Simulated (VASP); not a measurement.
# SrMg (Fm-3m) in VASP: a series of runs

SrMg is run at these levels: PBEsol+D3(BJ), LDA, BLYP+D3(BJ); tasks: single point, relaxation of cell and atoms.

Everything below comes from runs of VASP 6.6.1. Logs are shortened: lines on timing, memory, paths and dates and some standing lists are left out, and cuts for length are marked.

## Step 1: The cell of the first run

It takes space group Fm-3m (No. 225, cubic). Conventional cell: a = 6.790 Å, b = 6.790 Å, c = 6.790 Å, α = 90.00°, β = 90.00°, γ = 90.00°. Within 4.5 Å of Sr (site symmetry m-3m) lie 6 Mg at 3.40 Å. Within 4.5 Å of Mg (site symmetry m-3m) lie 6 Sr at 3.40 Å.

## Step 2: Single point, PBEsol+D3(BJ)

Contents of INCAR:

```
SYSTEM = SrMg
PREC = Accurate
ENCUT = 600
EDIFF = 1E-6
ISMEAR = 1
SIGMA = 0.05
LREAL = .False.
LASPH = .True.
NELM = 120
ALGO = Normal
ISIF = 2
LWAVE = .False.
LCHARG = .True.
GGA = PS
IVDW = 12
LELF = .True.
LVHAR = .True.
NBANDS = 13
GGA_COMPAT = .False.
```

Contents of KPOINTS:

```
Automatic mesh
0
Gamma
  6 6 6
  0 0 0
```

Contents of POSCAR:

```
SrMg
1.0
    0.0000000000      3.3951554762      3.3951554762
    3.3951554762      0.0000000000      3.3951554762
    3.3951554762      3.3951554762      0.0000000000
Sr Mg
1 1
Direct
    0.5000000000      0.5000000000      0.5000000000
    0.0000000000      0.0000000000      0.0000000000
```

Potentials or basis: VASP PAW PBE potentials, release 64 (Sr_sv, Mg).

The run is started by

```sh
$ cat potpaw_PBE.64/Sr_sv/POTCAR potpaw_PBE.64/Mg/POTCAR > POTCAR
$ mpirun -np 1 vasp_std > vasp.out
```

OUTCAR:

```text
SYSTEM = SrMg
   PREC = Accurate
   ENCUT = 600
   EDIFF = 1E-6
   ISMEAR = 1
   LREAL = .False.
   LASPH = .True.
   NELM = 120
   ISIF = 2
   GGA = PS
   IVDW = 12
 IVDW          = 12

 ion  position               nearest neighbor table
   1  0.500  0.500  0.500-   2 3.40   2 3.40   2 3.40   2 3.40   2 3.40   2 3.40
   2  0.000  0.000  0.000-   1 3.40   1 3.40   1 3.40   1 3.40   1 3.40   1 3.40

  LATTYP: Found a face centered cubic cell.
 ALAT       =     6.7903109524

  Lattice vectors:

 A1 = (   0.0000000000,   3.3951554762,   3.3951554762)
 A2 = (   3.3951554762,   0.0000000000,   3.3951554762)
 A3 = (   3.3951554762,   3.3951554762,   0.0000000000)

Analysis of symmetry for initial positions (statically):
=====================================================================
 Subroutine PRICEL returns:
 Original cell was already a primitive cell.

 Routine SETGRP: Setting up the symmetry group for a
 face centered cubic supercell.

 Subroutine GETGRP returns: Found 48 space group operations
 (whereof 48 operations were pure point group operations)
 out of a pool of 48 trial point group operations.

The static configuration has the point symmetry O_h .

Analysis of symmetry for dynamics (positions and initial velocities):
=====================================================================
 Subroutine PRICEL returns:
 Original cell was already a primitive cell.

 Routine SETGRP: Setting up the symmetry group for a
 face centered cubic supercell.

 Subroutine GETGRP returns: Found 48 space group operations
 (whereof 48 operations were pure point group operations)
 out of a pool of 48 trial point group operations.

The dynamic configuration has the point symmetry O_h .

 Subroutine INISYM returns: Found 48 space group operations
 (whereof 48 operations are pure point group operations),
 and found     1 'primitive' translations

----------------------------------------------------------------------------------------

                                     Primitive cell

  volume of cell :      78.2725

  direct lattice vectors                    reciprocal lattice vectors
     0.000000000  3.395155476  3.395155476    -0.147268661  0.147268661  0.147268661
     3.395155476  0.000000000  3.395155476     0.147268661 -0.147268661  0.147268661
     3.395155476  3.395155476  0.000000000     0.147268661  0.147268661 -0.147268661

  length of vectors
     4.801474921  4.801474921  4.801474921     0.255076803  0.255076803  0.255076803

  position of ions in fractional coordinates (direct lattice)
     0.500000000  0.500000000  0.500000000
     0.000000000  0.000000000  0.000000000

[... 80 lines left out ...]
   EMIN   =  10.00;   EMAX   =-10.00  energy-range for DOS
   EFERMI =   0.00;   METHOD = LEGACY
   ISMEAR =     1;   SIGMA  =   0.05  broadening in eV -4-tet -1-fermi 0-gaus
   EFERMI_NEDOS =   21; number of points for ismear=-14 and -15
   IALGO  =     38    algorithm
   IMIX   =      4    mixing-type and parameters
     AMIX     =   0.40;   BMIX     =  1.00
     AMIX_MAG =   1.60;   BMIX_MAG =  1.00
  volume/ion in A,a.u.               =      39.14       264.10
  Fermi-wavevector in a.u.,A,eV,Ry     =   0.876191  1.655761 10.445344  0.767711
  Thomas-Fermi vector in A             =   1.995967
   LORBIT       =      0    0 simple, 1 ext, 2 COOP (PROOUT), +10 PAW based schemes
   GGA     = PS    functional components
   LHFCALC =     F    Hartree Fock is set to
   AEXX    =    0.0000 exact exchange contribution
   IVDW    =    12    specifies the selected vdW correction
   LEPSILON=     F    determine dielectric tensor
   LRPA    =     F    only Hartree local field effects (RPA)
 non-spin polarized calculation
 Methfessel and Paxton  Order N= 1 SIGMA  =   0.05
  energy-cutoff  :      600.00
  volume of cell :       78.27
 maximum number of plane-waves:      2637
 NGX is ok and might be reduce to    40
   NGX = 19   NGY = 19   NGZ = 19

 number of electron      12.0000000 magnetization

 Free energy of the ion-electron system (eV)
  ---------------------------------------------------
  ext. energy  EPLUGINS =         0.00000000
  ---------------------------------------------------
  free energy    TOTEN  =        -3.05481830 eV

  energy without entropy =       -3.05513241  energy(sigma->0) =       -3.05492300

 E-fermi :   1.5801     XC(G=0):  -7.7737

 val. band max:        1.4683848998   @ k =  -0.3333   0.3333   0.1667
 cond. band min:       1.6042652229   @ k =   0.5000   0.3333   0.0000
 fundamental gap:      0.1358803231
 Fermi energy:         1.5801335352

 k-point     1 :       0.0000    0.0000    0.0000
  band No.  band energies     occupation
      1     -34.5517      2.00000
      2     -16.5551      2.00000
      3     -16.5551      2.00000
      4     -16.5551      2.00000
      5      -3.1122      2.00000
      6       3.4667      0.00000
      7       3.4667      0.00000
      8       3.4667      0.00000
      9       4.2282      0.00000
     10       4.2282      0.00000
     11       5.5856      0.00000
     12       5.5856      0.00000
     13       5.5856      0.00000
[... 226 lines left out ...]
  band No.  band energies     occupation
      1     -34.5479      2.00000
      2     -16.6083      2.00000
      3     -16.5896      2.00000
      4     -16.5812      2.00000
      5      -0.6390      2.00000
      6       1.0207      2.00000
      7       1.4533      2.00197
      8       2.0600     -0.00000
      9       4.4053      0.00000
     10       4.8351      0.00000
     11       5.6861      0.00000
     12       6.0687      0.00000
     13       6.3733      0.00000

------------------------ aborting loop because EDIFF is reached ----------------------------------------

 Edisp (eV)   -0.46161

 E8    (eV) :    -0.3345

  FORCE on cell =-STRESS in cart. coord.  units (eV):
  Direction    XX          YY          ZZ          XY          YZ          ZX
  --------------------------------------------------------------------------------------
  -------------------------------------------------------------------------------------
  Total       0.00803     0.00803     0.00803    -0.00000     0.00000     0.00000
  in kB       0.16439     0.16439     0.16439    -0.00000     0.00000     0.00000
  external pressure =        0.16 kB  Pullay stress =        0.00 kB

 VOLUME and BASIS-vectors are now :
 -----------------------------------------------------------------------------
  energy-cutoff  :      600.00
  volume of cell :       78.27
      direct lattice vectors                 reciprocal lattice vectors
     0.000000000  3.395155476  3.395155476    -0.147268661  0.147268661  0.147268661
     3.395155476  0.000000000  3.395155476     0.147268661 -0.147268661  0.147268661
     3.395155476  3.395155476  0.000000000     0.147268661  0.147268661 -0.147268661

 POSITION                                       TOTAL-FORCE (eV/Angst)
 -----------------------------------------------------------------------------------
      3.39516      3.39516      3.39516         0.000000     -0.000000     -0.000000
      0.00000      0.00000      0.00000        -0.000000      0.000000      0.000000
 -----------------------------------------------------------------------------------
    total drift:                               -0.000000     -0.000000      0.000000

  FREE ENERGIE OF THE ION-ELECTRON SYSTEM (eV)
  ---------------------------------------------------
  free  energy   TOTEN  =        -3.5164282724 eV

  energy  without entropy=       -3.5167423788  energy(sigma->0) =       -3.51653297
```

OSZICAR:

```text
N       E                     dE             d eps       ncg     rms          rms(c)
DAV:   1     0.533894029426E+02    0.53389E+02   -0.57514E+03   416   0.830E+02
DAV:   2     0.814670463131E+00   -0.52575E+02   -0.51156E+02   529   0.171E+02
DAV:   3    -0.299921199231E+01   -0.38139E+01   -0.37883E+01   759   0.340E+01
DAV:   4    -0.307432841396E+01   -0.75116E-01   -0.75059E-01   506   0.398E+00
DAV:   5    -0.307508475232E+01   -0.75634E-03   -0.75631E-03   611   0.404E-01    0.173E+01
DAV:   6    -0.306133897113E+01    0.13746E-01   -0.17677E-02   484   0.114E+00    0.956E+00
DAV:   7    -0.305514160083E+01    0.61974E-02   -0.27204E-02   466   0.141E+00    0.422E-01
DAV:   8    -0.305478238637E+01    0.35921E-03   -0.21856E-03   639   0.275E-01    0.122E-01
DAV:   9    -0.305480576990E+01   -0.23384E-04   -0.35626E-05   516   0.484E-02    0.235E-02
DAV:  10    -0.305481820091E+01   -0.12431E-04   -0.87169E-06   619   0.181E-02    0.619E-03
DAV:  11    -0.305481830003E+01   -0.99121E-07   -0.16073E-07   273   0.281E-03
   1 F= -.35164283E+01 E0= -.35165330E+01  d E =0.314106E-03
```

Wall time 18 s (1 thread of Intel Xeon Platinum 8375C at 2.90GHz (Ice Lake), shared host); peak memory 0.25 GiB.

What came out:

```yaml
Free_energy: -3.5164 eV
Pressure: 0.0 GPa
Band_gap_on_the_k_mesh: zero (bands 6 and 7 overlap by 2.30 eV)
Dispersion_energy_per_atom: -0.231 eV
```

Levels at points of the mesh, in eV from the Fermi level:
```tsv
k point	band 3	band 4	band 5	band 6	band 7	band 8	band 9	band 10
(0.00, 0.00, 0.00)	-18.14	-18.14	-4.69	1.89	1.89	1.89	2.65	2.65
(0.50, 0.00, 0.00)	-18.14	-18.14	-2.31	-1.95	0.91	0.91	3.99	3.99
(0.50, 0.50, 0.00)	-18.16	-18.16	-2.50	-0.69	0.33	1.90	1.90	2.89
```

Caveat: the PAW data sets were made with another functional, which shifts forces and pressure a little.

## Step 3: Single point, LDA

This run uses another cell than the first one, of 39.35 Å³/atom.

Contents of INCAR:

```
SYSTEM = SrMg
PREC = Accurate ; ENCUT = 600
EDIFF = 1E-6 ; ISMEAR = 1
SIGMA = 0.05 ; LREAL = .FALSE.
LASPH = .TRUE. ; NELM = 120
ALGO = Normal ; ISIF = 2
LWAVE = .FALSE. ; LCHARG = .FALSE.
NBANDS = 13 ; GGA_COMPAT = .FALSE.
```

Contents of KPOINTS:

```
Automatic mesh
0
G
  6 6 6
  0 0 0
```

Contents of POSCAR:

```
SrMg
1.0
    0.0000000000      3.4012687478      3.4012687478
    3.4012687478      0.0000000000      3.4012687478
    3.4012687478      3.4012687478      0.0000000000
Sr Mg
1 1
Direct
    0.5000000000      0.5000000000      0.5000000000
    0.0000000000      0.0000000000      0.0000000000
```

Potentials or basis: VASP PAW LDA potentials, release 64 (Sr_sv, Mg).

The run is started by

```sh
$ cat potpaw_LDA.64/Sr_sv/POTCAR potpaw_LDA.64/Mg/POTCAR > POTCAR
$ mpirun -np 1 vasp_std > vasp.out
```

Run time: 14 s. Hardware: 1 thread of Intel Xeon Platinum 8375C at 2.90GHz (Ice Lake), shared host; peak memory 0.2 GiB.

It converged, with:

* Free energy: -3.2552 eV
* Pressure: -0.1 GPa
* Band gap on the k mesh: zero (bands 6 and 7 overlap by 2.21 eV)

Levels at points of the mesh, in eV from the Fermi level:
```tsv
k point	band 3	band 4	band 5	band 6	band 7	band 8	band 9	band 10
(0.00, 0.00, 0.00)	-18.16	-18.16	-4.68	1.84	1.84	1.84	2.57	2.57
(0.50, 0.00, 0.00)	-18.17	-18.17	-2.31	-1.93	0.87	0.87	3.87	3.87
(0.50, 0.50, 0.00)	-18.19	-18.19	-2.54	-0.63	0.35	1.91	1.91	2.77
```

## Step 4: Single point, BLYP+D3(BJ)

This run uses another cell than the first one, of 39.99 Å³/atom.

Contents of INCAR:

```
  AGGAC = 1.0
  AGGAX = 1.0
  ALDAC = 0.0
  ALDAX = 1.0
  ALGO = Normal
  EDIFF = 1E-6
  ENCUT = 600
  GGA = B5
  GGA_COMPAT = F
  ISIF = 2
  ISMEAR = 1
  IVDW = 12
  LASPH = T
  LCHARG = F
  LREAL = F
  LWAVE = F
  NBANDS = 13
  NELM = 120
  PREC = Accurate
  SIGMA = 0.05
  VDW_A1 = 0.4298
  VDW_A2 = 4.2359
  VDW_S6 = 1.0
  VDW_S8 = 2.6996
```

Contents of KPOINTS:

```
k-points
0
Gamma
  6 6 6
```

Contents of POSCAR:

```
SrMg
1.0
    0.0000000000      3.4196794052      3.4196794052
    3.4196794052      0.0000000000      3.4196794052
    3.4196794052      3.4196794052      0.0000000000
Sr Mg
1 1
Direct
    0.5000000000      0.5000000000      0.5000000000
    0.0000000000      0.0000000000      0.0000000000
```

Potentials or basis: VASP PAW PBE potentials, release 64 (Sr_sv, Mg).

The run is started by

```sh
$ cat potpaw_PBE.64/Sr_sv/POTCAR potpaw_PBE.64/Mg/POTCAR > POTCAR
$ mpirun -np 1 vasp_std > vasp.out
```

It took 29 s on 1 thread of Intel Xeon Platinum 8375C at 2.90GHz (Ice Lake), shared host; peak memory 0.25 GiB.

It converged, with:

```yaml
Free_energy: -2.4139 eV
Pressure: 0.0 GPa
Band_gap_on_the_k_mesh: zero (bands 6 and 7 overlap by 2.16 eV)
Dispersion_energy_per_atom: -0.518 eV
```

Levels at points of the mesh, in eV from the Fermi level:
```csv
k point,band 3,band 4,band 5,band 6,band 7,band 8,band 9,band 10
"(0.00, 0.00, 0.00)",-18.44,-18.44,-4.63,1.85,1.85,1.85,2.51,2.51
"(0.50, 0.00, 0.00)",-18.45,-18.45,-2.38,-1.84,0.83,0.83,3.76,3.76
"(0.50, 0.50, 0.00)",-18.46,-18.46,-2.61,-0.57,0.44,1.87,1.87,2.77
```

Caveat: the PAW data sets were made with another functional, which shifts forces and pressure a little.

## Step 5: Relaxation of cell and atoms, PBEsol+D3(BJ)

This run uses another cell than the first one, of 42.86 Å³/atom.

Contents of INCAR:

```
PREC = Accurate
ENCUT = 600
EDIFF = 1E-7
ISMEAR = 1
SIGMA = 0.05
LREAL = F
LASPH = T
NELM = 120
ALGO = Normal
ISIF = 3
LWAVE = F
LCHARG = F
GGA = PS
IVDW = 12
IBRION = 2
NSW = 50
EDIFFG = -0.01
GGA_COMPAT = F
NELMIN = 4
```

Contents of KPOINTS:

```
regular mesh
0
Gamma
  6 6 6
```

Contents of POSCAR:

```
SrMg
1.0
    0.0000000000      3.4995140000      3.4995140000
    3.4995140000      0.0000000000      3.4995140000
    3.4995140000      3.4995140000      0.0000000000
Sr Mg
1 1
Direct
    0.5000000000      0.5000000000      0.5000000000
    0.0000000000      0.0000000000      0.0000000000
```

Potentials or basis: VASP PAW PBE potentials, release 64 (Sr_sv, Mg).

The run is started by

```sh
$ cat potpaw_PBE.64/Sr_sv/POTCAR potpaw_PBE.64/Mg/POTCAR > POTCAR
$ mpirun -np 1 vasp_std > vasp.out
```

OUTCAR:

```text
PREC = Accurate
   ENCUT = 600
   EDIFF = 1E-7
   ISMEAR = 1
   LREAL = F
   LASPH = T
   NELM = 120
   ISIF = 3
   GGA = PS
   IVDW = 12
   IBRION = 2
   NSW = 50
   EDIFFG = -0.01
   NELMIN = 4
 IVDW          = 12

 ion  position               nearest neighbor table
   1  0.500  0.500  0.500-   2 3.50   2 3.50   2 3.50   2 3.50   2 3.50   2 3.50
   2  0.000  0.000  0.000-   1 3.50   1 3.50   1 3.50   1 3.50   1 3.50   1 3.50

  LATTYP: Found a face centered cubic cell.
 ALAT       =     6.9990280000

  Lattice vectors:

 A1 = (   0.0000000000,   3.4995140000,   3.4995140000)
 A2 = (   3.4995140000,   0.0000000000,   3.4995140000)
[... 162 lines left out ...]
 Free energy of the ion-electron system (eV)
  ---------------------------------------------------
  ext. energy  EPLUGINS =         0.00000000
  ---------------------------------------------------
  free energy    TOTEN  =        -3.06209199 eV

  energy without entropy =       -3.06269900  energy(sigma->0) =       -3.06229433

------------------------ aborting loop because EDIFF is reached ----------------------------------------

 Edisp (eV)   -0.42072

 E8    (eV) :    -0.3049
[... 111 lines left out ...]
--------------------------------------- Ionic step        4  -------------------------------------------

 number of electron      12.0000000 magnetization

 Free energy of the ion-electron system (eV)
  ---------------------------------------------------
  ext. energy  EPLUGINS =         0.00000000
  ---------------------------------------------------
  free energy    TOTEN  =        -3.05528191 eV

  energy without entropy =       -3.05559113  energy(sigma->0) =       -3.05538498

 E-fermi :   1.5778     XC(G=0):  -7.7715

 val. band max:        1.4660316274   @ k =  -0.3333   0.3333   0.1667
 cond. band min:       1.6020902731   @ k =   0.5000   0.3333   0.0000
 fundamental gap:      0.1360586457
 Fermi energy:         1.5778362573

 k-point     1 :       0.0000    0.0000    0.0000
  band No.  band energies     occupation
      1     -34.5557      2.00000
      2     -16.5592      2.00000
      3     -16.5592      2.00000
      4     -16.5592      2.00000
      5      -3.1131      2.00000
      6       3.4640      0.00000
      7       3.4640      0.00000
      8       3.4640      0.00000
      9       4.2249      0.00000
     10       4.2249      0.00000
[... 226 lines left out ...]
  FREE ENERGIE OF THE ION-ELECTRON SYSTEM (eV)
  ---------------------------------------------------
  free  energy   TOTEN  =        -3.5165740310 eV

  energy  without entropy=       -3.5168832514  energy(sigma->0) =       -3.51667710

 reached required accuracy - stopping structural energy minimisation
```

OSZICAR:

```text
N       E                     dE             d eps       ncg     rms          rms(c)
DAV:   1     0.556969494534E+02    0.55697E+02   -0.59612E+03   320   0.108E+03
DAV:   2     0.112736709716E+01   -0.54570E+02   -0.54068E+02   346   0.190E+02
DAV:   3    -0.300429222956E+01   -0.41317E+01   -0.40676E+01   614   0.445E+01
[... 39 lines left out ...]
DAV:   3    -0.305527912903E+01    0.13678E-03   -0.24616E-04   536   0.104E-01    0.731E-02
DAV:   4    -0.305527324460E+01    0.58844E-05   -0.54305E-05   520   0.458E-02    0.430E-02
DAV:   5    -0.305528149126E+01   -0.82467E-05   -0.56800E-05   494   0.431E-02    0.501E-03
DAV:   6    -0.305528186942E+01   -0.37817E-06   -0.80049E-07   346   0.798E-03    0.289E-03
DAV:   7    -0.305528190637E+01   -0.36942E-07   -0.68070E-08   210   0.254E-03
   4 F= -.35165740E+01 E0= -.35166771E+01  d E =-.337635E-01
```

CONTCAR:

```text
SrMg
   1.00000000000000
     0.0000000000000000    3.3959175226002252    3.3959175226002252
     3.3959175226002252    0.0000000000000000    3.3959175226002252
     3.3959175226002252    3.3959175226002252   -0.0000000000000000
  Sr              Mg
     1     1
Direct
     0.5000000000000000    0.5000000000000000    0.5000000000000000
     1.0000000000000000    1.0000000000000000    0.0000000000000000

  0.00000000E+00  0.00000000E+00  0.00000000E+00
  0.00000000E+00  0.00000000E+00  0.00000000E+00
```

Run time: 51 s. Hardware: 1 thread of Intel Xeon Platinum 8375C at 2.90GHz (Ice Lake), shared host; peak memory 0.25 GiB.

What came out:

```
Free energy                           : -3.5166 eV
Relaxed volume                        : 39.16 Å³/atom
Relaxed cell                          : a = 4.803 Å, b = 4.803 Å, c = 4.803 Å, α = 60.00°, β = 60.00°, γ = 60.00°
Space group after relaxing (to 0.1 Å) : Fm-3m (No. 225)
Energy gained by relaxing             : 16.9 meV/atom
Ionic steps                           : 4
Pressure after relaxing               : 0.0 GPa
Band gap on the k mesh                : zero (bands 6 and 7 overlap by 2.30 eV)
Dispersion energy per atom            : -0.231 eV
```

Step by step:
| step | energy change (eV) | largest force (eV/Å) | pressure (GPa) | volume (Å³) |
| --- | --- | --- | --- | --- |
| 1 | 0.0000 | 0.0000 | -1.37 | 85.71 |
| 2 | -0.0281 | 0.0000 | -0.61 | 81.24 |
| 3 | -0.0337 | 0.0000 | -0.05 | 78.54 |
| 4 | -0.0338 | 0.0000 | 0.00 | 78.33 |

Final structure:
```
CELL_PARAMETERS angstrom
0.00000 3.39592 3.39592
3.39592 0.00000 3.39592
3.39592 3.39592 0.00000
ATOMIC_POSITIONS crystal
Sr 0.50000 0.50000 0.50000
Mg 0.00000 0.00000 0.00000
```

Levels at points of the mesh, in eV from the Fermi level:
```
           k point  band 4  band 5  band 6  band 7  band 8  band 9
(0.00, 0.00, 0.00)  -18.14   -4.69    1.89    1.89    1.89    2.65
(0.50, 0.00, 0.00)  -18.15   -2.31   -1.95    0.91    0.91    3.99
(0.50, 0.50, 0.00)  -18.16   -2.50   -0.69    0.33    1.90    1.90
```

Caveat: the PAW data sets were made with another functional, which shifts forces and pressure a little.

## Step 6: Overview

| task | level | potentials or basis | cell | gap on the mesh (eV) | pressure (GPa) |
| --- | --- | --- | --- | --- | --- |
| single point | PBEsol+D3(BJ) | VASP PAW PBE potentials, release 64 (Sr_sv, Mg) | a = 4.801 Å, angles 60.0°, 2 atoms | none | 0.0 |
| single point | LDA | VASP PAW LDA potentials, release 64 (Sr_sv, Mg) | a = 4.810 Å, angles 60.0°, 2 atoms | none | -0.1 |
| single point | BLYP+D3(BJ) | VASP PAW PBE potentials, release 64 (Sr_sv, Mg) | a = 4.836 Å, angles 60.0°, 2 atoms | none | 0.0 |
| relaxation of cell and atoms | PBEsol+D3(BJ) | VASP PAW PBE potentials, release 64 (Sr_sv, Mg) | relaxed from a = 4.949 Å, angles 60.0°, 2 atoms | none | 0.0 |

Alike in all rows: no spin polarisation; k mesh 6 × 6 × 6; cutoff (eV) 600; smearing methfessel-paxton 0.05 eV.

Caveats: the PAW data sets were made with another functional, which shifts forces and pressure a little (at least some runs).

Total energies depend on the potentials used, so only differences within one code and one set of settings carry meaning.

The gap in the log of VASP goes by the Fermi energy; the results here count the filled bands.